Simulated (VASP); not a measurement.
# Bi2Se3 (R-3m) in VASP: phonons with PBE+D3(BJ)

Aim: the phonons of Bi2Se3 with PBE+D3(BJ).

Everything below comes from runs of VASP 6.6.1. Logs are shortened: lines on timing, memory, paths and dates and some standing lists are left out, and cuts for length are marked.

**1. The cell of the first run**

Symmetry: R-3m, No. 166, trigonal system. Conventional cell: a = 4.104 Å, b = 4.104 Å, c = 27.866 Å, α = 90.00°, β = 90.00°, γ = 120.00°. Within 4.3 Å of Se (site symmetry -3m) lie 6 Bi at 3.04 Å and 12 Se at 4.10 to 4.21 Å. Se (site symmetry 3m) has 3 Bi at 2.85 Å and 3 Se at 3.31 Å within 3.8 Å. Bi (site symmetry 3m) has 6 Se at 2.85 to 3.04 Å within 3.8 Å.

**2. Phonons, PBE+D3(BJ) (27.10 Å³/atom, zone-centre modes at volume x 0.96)**

Contents of INCAR:

```
PREC = Accurate ; ENCUT = 520
EDIFF = 1E-8 ; ISMEAR = 0
SIGMA = 0.01 ; LREAL = F
LASPH = T ; NELM = 80
ALGO = Normal ; ISIF = 2
LWAVE = F ; LCHARG = F
GGA = PE ; IVDW = 12
NBANDS = 32 ; IBRION = 6
NFREE = 2 ; POTIM = 0.015
NSW = 1 ; KPAR = 4
```

Contents of KPOINTS:

```
Automatic mesh
0
Gamma
  12 12 12
```

Contents of POSCAR:

```
Bi2Se3
1.0
    2.0520992431      1.1847800504      9.2885170438
   -2.0520992431      1.1847800504      9.2885170438
    0.0000000000     -2.3695601008      9.2885170438
Se Bi
3 2
Direct
    1.0000000000      0.0000000000      0.0000000000
    0.2082475173      0.2082475173      0.2082475173
    0.7917524827      0.7917524827      0.7917524827
    0.4017707944      0.4017707944      0.4017707944
    0.5982292056      0.5982292056      0.5982292056
```

Potentials or basis: VASP PAW PBE potentials, release 64 (Se, Bi_d).

On the command line:

```console
> cat potpaw_PBE.64/Se/POTCAR potpaw_PBE.64/Bi_d/POTCAR > POTCAR
> mpirun -np 4 vasp_std > vasp.out
```

OUTCAR:

```text
PREC = Accurate
   ENCUT = 520
   EDIFF = 1E-8
   ISMEAR = 0
   LREAL = F
   LASPH = T
   NELM = 80
   ISIF = 2
   GGA = PE
   IVDW = 12
   IBRION = 6
   NFREE = 2
   POTIM = 0.015
   NSW = 1
 IVDW          = 12

 ion  position               nearest neighbor table
   1  0.000  0.000  0.000-   5 3.04   4 3.04   5 3.04   5 3.04   4 3.04   4 3.04
   2  0.208  0.208  0.208-   5 2.85   5 2.85   5 2.85
   3  0.792  0.792  0.792-   4 2.85   4 2.85   4 2.85
   4  0.402  0.402  0.402-   3 2.85   3 2.85   3 2.85   1 3.04   1 3.04   1 3.04
   5  0.598  0.598  0.598-   2 2.85   2 2.85   2 2.85   1 3.04   1 3.04   1 3.04

  LATTYP: Found a trigonal (rhomboedric) cell.
 ALAT       =     9.5859983280
 COS(alpha) =     0.9083458745

  Lattice vectors:

 A1 = (   2.0520992431,   1.1847800504,   9.2885170438)
 A2 = (  -2.0520992431,   1.1847800504,   9.2885170438)
 A3 = (   0.0000000000,  -2.3695601008,   9.2885170438)

Analysis of symmetry for initial positions (statically):
=====================================================================
 Subroutine PRICEL returns:
 Original cell was already a primitive cell.

 Routine SETGRP: Setting up the symmetry group for a
 trigonal (rhombohedral) supercell.

 Subroutine GETGRP returns: Found 12 space group operations
 (whereof 12 operations were pure point group operations)
 out of a pool of 12 trial point group operations.

The static configuration has the point symmetry D_3d.

Analysis of symmetry for dynamics (positions and initial velocities):
=====================================================================
 Subroutine PRICEL returns:
 Original cell was already a primitive cell.

 Routine SETGRP: Setting up the symmetry group for a
 trigonal (rhombohedral) supercell.

 Subroutine GETGRP returns: Found 12 space group operations
 (whereof 12 operations were pure point group operations)
 out of a pool of 12 trial point group operations.

The dynamic configuration has the point symmetry D_3d.

 Subroutine INISYM returns: Found 12 space group operations
 (whereof 12 operations are pure point group operations),
 and found     1 'primitive' translations

----------------------------------------------------------------------------------------

[... 152 lines left out ...]

 E8    (eV) :    -0.9510
[... 114 lines left out ...]
  FREE ENERGIE OF THE ION-ELECTRON SYSTEM (eV)
  ---------------------------------------------------
  free  energy   TOTEN  =       -22.1304012446 eV

  energy  without entropy=      -22.1304012445  energy(sigma->0) =      -22.13040124

[... ionic steps 4 to 10 ...]

--------------------------------------- Ionic step       11  -------------------------------------------

 number of electron      48.0000008 magnetization

------------------------ aborting loop because EDIFF is reached ----------------------------------------
[... 81 lines left out ...]
--------------------------------------- Ionic step       13  -------------------------------------------

 number of electron      48.0000007 magnetization

 Free energy of the ion-electron system (eV)
  ---------------------------------------------------
  ext. energy  EPLUGINS =         0.00000000
  ---------------------------------------------------
  free energy    TOTEN  =       -20.02839618 eV

  energy without entropy =      -20.02839618  energy(sigma->0) =      -20.02839618

 E-fermi :   5.6850     XC(G=0):  -9.7395

 val. band max:        5.6491833307   @ k =   0.0000   0.0000   0.0000
 cond. band min:       5.7213521954   @ k =   0.0000   0.0000   0.0000
 fundamental gap:      0.0721688647
 Fermi energy:         5.6849808423

 k-point     1 :       0.0000    0.0000    0.0000
  band No.  band energies     occupation
      1     -17.6465      2.00000
      2     -17.6465      2.00000
      3     -17.6368      2.00000
      4     -17.6308      2.00000
      5     -17.6308      2.00000
      6     -17.6239      2.00000
[... 829 lines left out ...]
     31      10.3599      0.00000
     32      11.2934      0.00000

 [... further k-points ...]

------------------------ aborting loop because EDIFF is reached ----------------------------------------

 Edisp (eV)   -2.10152

 E8    (eV) :    -0.9510
[... 28 lines left out ...]
  FREE ENERGIE OF THE ION-ELECTRON SYSTEM (eV)
  ---------------------------------------------------
  free  energy   TOTEN  =       -22.1299159160 eV

  energy  without entropy=      -22.1299159160  energy(sigma->0) =      -22.12991592

 INTERNAL STRAIN TENSORS FROM DISPLACED ATOMS
 ============================================

 INTERNAL STRAIN TENSOR FOR ION    1 for displacements in x,y,z  (eV/Angst):
          X           Y           Z          XY          YZ          ZX
  --------------------------------------------------------------------------------
  x     0.00000     0.00000     0.00000     0.00000     0.00000     0.00000
  y     0.00000     0.00000     0.00000     0.00000     0.00000     0.00000
  z     0.00000     0.00000     0.00000     0.00000     0.00000     0.00000

 INTERNAL STRAIN TENSOR FOR ION    5 for displacements in x,y,z  (eV/Angst):
          X           Y           Z          XY          YZ          ZX
  --------------------------------------------------------------------------------
  x    -0.00000     0.00000     0.00000     1.53782    -0.00000    -3.02882
  y     1.53782    -1.53782     0.00000     0.00000    -3.02882    -0.00000
  z    -3.22775    -3.22775    -1.98695     0.00000    -0.00000     0.00000

 Eigenvectors and eigenvalues of the dynamical matrix
 ----------------------------------------------------

   1 f  =    5.514328 THz    34.647543 2PiTHz  183.938175 cm-1    22.805417 meV
             X         Y         Z           dx          dy          dz
      0.000000  0.000000  0.000000     0.000000   -0.000000   -0.000000
      0.000000  0.000000  5.802932     0.000000   -0.000000    0.593016
      0.000000  0.000000 22.062619    -0.000000    0.000000   -0.593016
      0.000000  0.000000 11.195565     0.000000   -0.000000    0.385139
      0.000000  0.000000 16.669987    -0.000000    0.000000   -0.385139
[... 105 lines left out ...]
  15 f/i=    0.004093 THz     0.025715 2PiTHz    0.136518 cm-1     0.016926 meV
             X         Y         Z           dx          dy          dz
      0.000000  0.000000  0.000000    -0.000000   -0.000000    0.347734
      0.000000  0.000000  5.802932    -0.000000   -0.000000    0.347587
      0.000000  0.000000 22.062619    -0.000000   -0.000000    0.347587
      0.000000  0.000000 11.195565    -0.000000   -0.000000    0.564556
      0.000000  0.000000 16.669987    -0.000000   -0.000000    0.564556

 ELASTIC MODULI CONTR FROM IONIC RELAXATION (kBar)
 Direction    XX          YY          ZZ          XY          YZ          ZX
 --------------------------------------------------------------------------------
 XX        -216.7054    -62.2592   -214.6073      0.0000    147.1175     -0.0000
 YY         -62.2592   -216.7054   -214.6073     -0.0000   -147.1175      0.0000
 ZZ        -214.6073   -214.6073   -352.3803      0.0000     -0.0000     -0.0000
 XY           0.0000     -0.0000      0.0000    -77.2231     -0.0000    147.1174
 YZ         147.1175   -147.1175     -0.0000     -0.0000   -280.3442      0.0000
 ZX          -0.0000      0.0000     -0.0000    147.1174      0.0000   -280.3437
 --------------------------------------------------------------------------------
```

OSZICAR:

```text
N       E                     dE             d eps       ncg     rms          rms(c)
DAV:   1     0.473584242034E+03    0.47358E+03   -0.22962E+04 12096   0.158E+03
DAV:   2     0.357462268085E+02   -0.43784E+03   -0.41973E+03 12280   0.419E+02
[... 153 lines left out ...]
DAV:   7    -0.200283960590E+02   -0.97968E-07   -0.25377E-06 14864   0.230E-02    0.375E-03
DAV:   8    -0.200283960181E+02    0.40911E-07   -0.84617E-07 15504   0.857E-03    0.107E-03
DAV:   9    -0.200283961194E+02   -0.10129E-06   -0.11547E-07 14376   0.221E-03    0.559E-04
DAV:  10    -0.200283961564E+02   -0.37028E-07   -0.70527E-09  8296   0.131E-03    0.238E-04
DAV:  11    -0.200283961779E+02   -0.21495E-07   -0.75050E-09  9592   0.725E-04    0.889E-05
DAV:  12    -0.200283961755E+02    0.24384E-08   -0.12687E-09  6672   0.392E-04
  13 F= -.22129916E+02 E0= -.22129916E+02  d E =-.147540E-10
```

It took 2.8 h on 4 MPI ranks of Intel Xeon 6975P-C (Granite Rapids), shared host; peak memory 4.9 GiB.

Results:

* Highest phonon frequency at Γ, LO-TO splitting left out: 184 cm⁻¹
* Dispersion energy per atom: -0.420 eV

Phonon frequencies in cm⁻¹ (negative: imaginary):
```csv
q point,frequencies
"(0.000, 0.000, 0.000)",0 0 0 47 47 81 93 93 137 137 147 147 147 169 184
```

Caveat: the cell differs from its parent crystal (zone-centre modes at volume x 0.96); the cell stands under pressure or tension, which shifts response properties; spin-orbit coupling is left out, which moves the levels of the heavy elements.
